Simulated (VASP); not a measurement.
# CuS (I4/mmm) in VASP: a series of runs, part 2 of 2

VASP 6.6.1.

## 3. Single point, PBEsol (strain -0.0100 x Voigt [1, 1, 0, 0, 0, 0])

The input, INCAR:

```
ALGO     = Normal         # electronic algorithm
EDIFF    = 1E-6           # SCF threshold, eV
ENCUT    = 520            # plane-wave cutoff, eV
GGA      = PS             # functional
ISIF     = 2              # what is computed and relaxed
ISMEAR   = 0              # smearing method
LASPH    = T              # aspherical terms in the spheres
LCHARG   = F              # write CHGCAR
LREAL    = F              # projectors in reciprocal space
LWAVE    = F              # write WAVECAR
NBANDS   = 16             # bands
NELM     = 100            # most SCF steps
PREC     = Accurate       # precision mode
SIGMA    = 0.15           # smearing width, eV
```

The input, KPOINTS:

```
k-points
0
Gamma
  16 16 16
```

The input, POSCAR:

```
CuS
1.0
    0.0000000000      2.4155039700      2.4399030000
    2.4155039700      0.0000000000      2.4399030000
    2.4155039700      2.4155039700      0.0000000000
Cu S
1 1
Direct
    0.0000000000      0.0000000000      0.0000000000
    0.5000000000      0.5000000000      0.5000000000
```

Potentials or basis: VASP PAW PBE potentials, release 64 (Cu, S).

On the command line:

```
cat potpaw_PBE.64/Cu/POTCAR potpaw_PBE.64/S/POTCAR > POTCAR
mpirun -np 1 vasp_std > vasp.out
```

OUTCAR:

```text
EDIFF = 1E-6
   ENCUT = 520
   GGA = PS
   ISIF = 2
   ISMEAR = 0
   LASPH = T
   LREAL = F
   NELM = 100
   PREC = Accurate

 ion  position               nearest neighbor table
   1  0.000  0.000  0.000-   2 2.42   2 2.42   2 2.42   2 2.42   2 2.44   2 2.44
   2  0.500  0.500  0.500-   1 2.42   1 2.42   1 2.42   1 2.42   1 2.44   1 2.44

  LATTYP: Found a body centered tetragonal cell.
 ALAT       =     3.4160384743
 C/A-ratio  =     1.4284985479

  Lattice vectors:

 A1 = (  -2.4155039700,   0.0000000000,   2.4399030000)
 A2 = (   2.4155039700,   0.0000000000,   2.4399030000)
 A3 = (   0.0000000000,   2.4155039700,  -2.4399030000)

Analysis of symmetry for initial positions (statically):
=====================================================================
 Subroutine PRICEL returns:
 Original cell was already a primitive cell.

 Routine SETGRP: Setting up the symmetry group for a
 body centered tetragonal supercell.

 Subroutine GETGRP returns: Found 16 space group operations
 (whereof 16 operations were pure point group operations)
 out of a pool of 16 trial point group operations.

The static configuration has the point symmetry D_4h.

Analysis of symmetry for dynamics (positions and initial velocities):
=====================================================================
 Subroutine PRICEL returns:
 Original cell was already a primitive cell.

 Routine SETGRP: Setting up the symmetry group for a
 body centered tetragonal supercell.

 Subroutine GETGRP returns: Found 16 space group operations
 (whereof 16 operations were pure point group operations)
 out of a pool of 16 trial point group operations.

The dynamic configuration has the point symmetry D_4h.

 Subroutine INISYM returns: Found 16 space group operations
 (whereof 16 operations are pure point group operations),
 and found     1 'primitive' translations

[... 114 lines left out ...]
     AMIX_MAG =   1.60;   BMIX_MAG =  1.00
  volume/ion in A,a.u.               =      14.24        96.07
  Fermi-wavevector in a.u.,A,eV,Ry     =   1.378537  2.605057 25.856028  1.900364
  Thomas-Fermi vector in A             =   2.503589
   LORBIT       =      0    0 simple, 1 ext, 2 COOP (PROOUT), +10 PAW based schemes
   GGA     = PS    functional components
   LHFCALC =     F    Hartree Fock is set to
   AEXX    =    0.0000 exact exchange contribution
   IVDW    =     0    specifies the selected vdW correction
   LEPSILON=     F    determine dielectric tensor
   LRPA    =     F    only Hartree local field effects (RPA)
 non-spin polarized calculation
 Gauss-broadening in eV      SIGMA  =   0.15
  energy-cutoff  :      520.00
  volume of cell :       28.47
 maximum number of plane-waves:       781
 NGX is ok and might be reduce to    28
   NGX = 13   NGY = 13   NGZ = 13

 number of electron      16.9999989 magnetization

 Free energy of the ion-electron system (eV)
  ---------------------------------------------------
  ext. energy  EPLUGINS =         0.00000000
  ---------------------------------------------------
  free energy    TOTEN  =        -8.99624433 eV

  energy without entropy =       -8.98705523  energy(sigma->0) =       -8.99164978

 E-fermi :   7.0037     XC(G=0): -11.6926

 val. band max:        6.9996113625   @ k =  -0.3750   0.2500   0.0625
 cond. band min:       7.0040936843   @ k =  -0.4375   0.0000   0.1250
 fundamental gap:      0.0044823218
 Fermi energy:         7.0037461590

 k-point     1 :       0.0000    0.0000    0.0000
  band No.  band energies     occupation
      1      -7.9364      2.00000
      2       3.9756      2.00000
      3       3.9922      2.00000
      4       4.0073      2.00000
      5       4.0452      2.00000
      6       4.0452      2.00000
[... 433 lines left out ...]
      3       3.7590      2.00000
      4       3.9226      2.00000
      5       4.0530      2.00000
      6       4.0728      2.00000
[... 8 lines left out ...]
     15      19.2845      0.00000
     16      20.6224      0.00000

 [... further k-points ...]

------------------------ aborting loop because EDIFF is reached ----------------------------------------

  FORCE on cell =-STRESS in cart. coord.  units (eV):
  Direction    XX          YY          ZZ          XY          YZ          ZX
  --------------------------------------------------------------------------------------
  -------------------------------------------------------------------------------------
  Total       -0.3945964     -0.3945964     -0.6260482      0.0000000      0.0000000      0.0000000
  in kB      -22.2047366    -22.2047366    -35.2289993      0.0000000      0.0000000      0.0000000
  external PRESSURE =     -26.5461575 kB  Pullay stress =       0.0000000 kB

 VOLUME and BASIS-vectors are now :
 -----------------------------------------------------------------------------
  energy-cutoff  :      520.00
  volume of cell :       28.47
      direct lattice vectors                 reciprocal lattice vectors
     0.000000000  2.415503970  2.439903000    -0.206996141  0.206996141  0.204926179
     2.415503970  0.000000000  2.439903000     0.206996141 -0.206996141  0.204926179
     2.415503970  2.415503970  0.000000000     0.206996141  0.206996141 -0.204926179

 POSITION                                       TOTAL-FORCE (eV/Angst)
 -----------------------------------------------------------------------------------
      0.00000      0.00000      0.00000         0.000000     -0.000000      0.000000
      2.41550      2.41550      2.43990        -0.000000      0.000000     -0.000000
 -----------------------------------------------------------------------------------
    total drift:                               -0.000000      0.000000      0.000000

  FREE ENERGIE OF THE ION-ELECTRON SYSTEM (eV)
  ---------------------------------------------------
  free  energy   TOTEN  =        -8.9962443316 eV

  energy  without entropy=       -8.9870552319  energy(sigma->0) =       -8.99164978
```

stdout:

```text
POSCAR found type information on POSCAR CuS
 POSCAR found :  2 types and       2 ions
 scaLAPACK will be used
 -----------------------------------------------------------------------------
|                                                                             |
|                                                                             |
|     You enforced a specific xc type in the INCAR file but a different       |
|     I HOPE YOU KNOW WHAT YOU ARE DOING!                                     |
|                                                                             |
 -----------------------------------------------------------------------------

 LDA part: xc-table for (Slater+PW92), standard interpolation
 POSCAR, INCAR and KPOINTS ok, starting setup
 FFT: planning ... GRIDC
 FFT: planning ... GRID_SOFT
 FFT: planning ... GRID
 WAVECAR not read
 entering main loop
```

Wall time 3 min (1 thread of Intel Xeon Platinum 8259CL at 2.50GHz (Skylake/Cascade Lake), shared host); peak memory 0.28 GiB.

What came out:

```
Free energy            : -8.9962 eV
Pressure               : -2.7 GPa
Band gap on the k mesh : zero (an odd number of electrons rules out a gap without spin polarisation)
```

Caveat: the cell differs from its parent crystal (strain -0.0100 x Voigt [1, 1, 0, 0, 0, 0]); the PAW data sets were made with another functional, which shifts forces and pressure a little.

## 4. Single point, PBEsol (strain +0.0050 x Voigt [1, 1, 0, 0, 0, 0])

The input, INCAR:

```
PREC     = Accurate       # precision mode
ENCUT    = 520            # plane-wave cutoff, eV
EDIFF    = 1E-7           # SCF threshold, eV
ISMEAR   = 0              # smearing method
SIGMA    = 0.15           # smearing width, eV
LREAL    = F              # projectors in reciprocal space
LASPH    = T              # aspherical terms in the spheres
NELM     = 100            # most SCF steps
ALGO     = Normal         # electronic algorithm
ISIF     = 2              # what is computed and relaxed
LWAVE    = F              # write WAVECAR
LCHARG   = T              # write CHGCAR
GGA      = PS             # functional
LELF     = T              # ELF
LVHAR    = T            
NBANDS   = 16             # bands
```

The input, KPOINTS:

```
Automatic mesh
0
Gamma
  16 16 16
```

The input, POSCAR:

```
CuS
1.0
    0.0000000000      2.4521025150      2.4399030000
    2.4521025150      0.0000000000      2.4399030000
    2.4521025150      2.4521025150      0.0000000000
Cu S
1 1
Direct
    0.0000000000      0.0000000000      0.0000000000
    0.5000000000      0.5000000000      0.5000000000
```

On the command line:

```
cat potpaw_PBE.64/Cu/POTCAR potpaw_PBE.64/S/POTCAR > POTCAR
mpirun -np 1 vasp_std > vasp.out
```

It took 3.8 min on 1 thread of Intel Xeon Platinum 8259CL at 2.50GHz (Skylake/Cascade Lake), shared host; peak memory 0.28 GiB.

Results (log left out):

```yaml
Free_energy: -8.9728 eV
Pressure: -6.0 GPa
Band_gap_on_the_k_mesh: zero (an odd number of electrons rules out a gap without spin polarisation)
```

Stress tensor (GPa, compression positive):
```
-6.18  0.00  0.00
 0.00 -6.18  0.00
 0.00  0.00 -5.64
```

Levels at points of the mesh, in eV from the Fermi level:
| k point | band 7 | band 8 | band 9 | band 10 | band 11 | band 12 |
| --- | --- | --- | --- | --- | --- | --- |
| (0.00, 0.00, 0.00) | -0.79 | -0.76 | -0.76 | 3.63 | 9.70 | 9.70 |
| (0.50, 0.00, 0.00) | -2.11 | 1.04 | 1.08 | 4.24 | 6.30 | 6.36 |
| (0.50, 0.50, 0.00) | -2.30 | -2.30 | -1.94 | 1.18 | 6.06 | 13.13 |
| (0.50, 0.00, 0.50) | -2.30 | -2.30 | -1.94 | 1.22 | 6.09 | 13.08 |

Caveat: the cell differs from its parent crystal (strain +0.0050 x Voigt [1, 1, 0, 0, 0, 0]); the cell stands under tension; the PAW data sets were made with another functional, which shifts forces and pressure a little.

## 5. Single point, PBEsol (strain +0.0150 x Voigt [1, 1, 0, 0, 0, 0])

The input, INCAR:

```
SYSTEM = CuS
ALGO     = Normal         ! electronic algorithm
EDIFF    = 1E-6           ! SCF threshold, eV
ENCUT    = 520            ! plane-wave cutoff, eV
GGA      = PS             ! functional
ISIF     = 2              ! what is computed and relaxed
ISMEAR   = 0              ! smearing method
LASPH    = .TRUE.         ! aspherical terms in the spheres
LCHARG   = .TRUE.         ! write CHGCAR
LELF     = .TRUE.         ! ELF
LREAL    = .FALSE.        ! projectors in reciprocal space
LVHAR    = .TRUE.       
LWAVE    = .FALSE.        ! write WAVECAR
NBANDS   = 16             ! bands
NELM     = 80             ! most SCF steps
PREC     = Accurate       ! precision mode
SIGMA    = 0.15           ! smearing width, eV
```

The input, KPOINTS:

```
k-points
0
G
  16 16 16
  0 0 0
```

The input, POSCAR:

```
CuS
1.0
    0.0000000000      2.4765015450      2.4399030000
    2.4765015450      0.0000000000      2.4399030000
    2.4765015450      2.4765015450      0.0000000000
Cu S
1 1
Direct
    0.0000000000      0.0000000000      0.0000000000
    0.5000000000      0.5000000000      0.5000000000
```

On the command line:

```
cat potpaw_PBE.64/Cu/POTCAR potpaw_PBE.64/S/POTCAR > POTCAR
mpirun -np 1 vasp_std > vasp.out
```

Wall time 3.2 min (1 thread of Intel Xeon Platinum 8259CL at 2.50GHz (Skylake/Cascade Lake), shared host); peak memory 0.29 GiB.

Results (log left out):

| Quantity | Value |
| --- | --- |
| Free energy | -8.9467 eV |
| Pressure | -7.4 GPa |
| Band gap on the k mesh | zero (an odd number of electrons rules out a gap without spin polarisation) |

Stress tensor (GPa, compression positive):
```
-7.90  0.00  0.00
 0.00 -7.90  0.00
 0.00  0.00 -6.50
```

Levels at points of the mesh, in eV from the Fermi level:
| k point | band 7 | band 8 | band 9 | band 10 | band 11 | band 12 |
| --- | --- | --- | --- | --- | --- | --- |
| (0.00, 0.00, 0.00) | -0.81 | -0.72 | -0.72 | 3.47 | 9.68 | 9.68 |
| (0.50, 0.00, 0.00) | -2.06 | 0.97 | 1.08 | 4.24 | 6.26 | 6.44 |
| (0.50, 0.50, 0.00) | -2.25 | -2.25 | -1.90 | 1.13 | 6.05 | 13.01 |
| (0.50, 0.00, 0.50) | -2.25 | -2.24 | -1.91 | 1.24 | 6.14 | 12.84 |

Caveat: the cell differs from its parent crystal (strain +0.0150 x Voigt [1, 1, 0, 0, 0, 0]); the cell stands under tension; the PAW data sets were made with another functional, which shifts forces and pressure a little.

## 6. Overview

| cell | gap on the mesh (eV) | pressure (GPa) |
| --- | --- | --- |
| a = 3.416, b = 3.416, c = 3.382 Å, angles 60.3, 60.3, 59.3°, 2 atoms | none | -0.3 |
| a = 3.433, b = 3.433, c = 3.416 Å, angles 60.2, 60.2, 59.7°, 2 atoms | none | -2.7 |
| a = 3.459, b = 3.459, c = 3.468 Å, angles 59.9, 59.9, 60.2°, 2 atoms | none | -6.0 |
| a = 3.477, b = 3.477, c = 3.502 Å, angles 59.8, 59.8, 60.5°, 2 atoms | none | -7.4 |

Alike in all rows: task single point; level PBEsol; potentials or basis VASP PAW PBE potentials, release 64 (Cu, S); no spin polarisation; k mesh 16 × 16 × 16; cutoff (eV) 520; smearing gaussian 0.15 eV.

Caveats: the PAW data sets were made with another functional, which shifts forces and pressure a little; the cell stands under tension (at least some runs).

Total energies depend on the potentials used, so only differences within one code and one set of settings carry meaning.
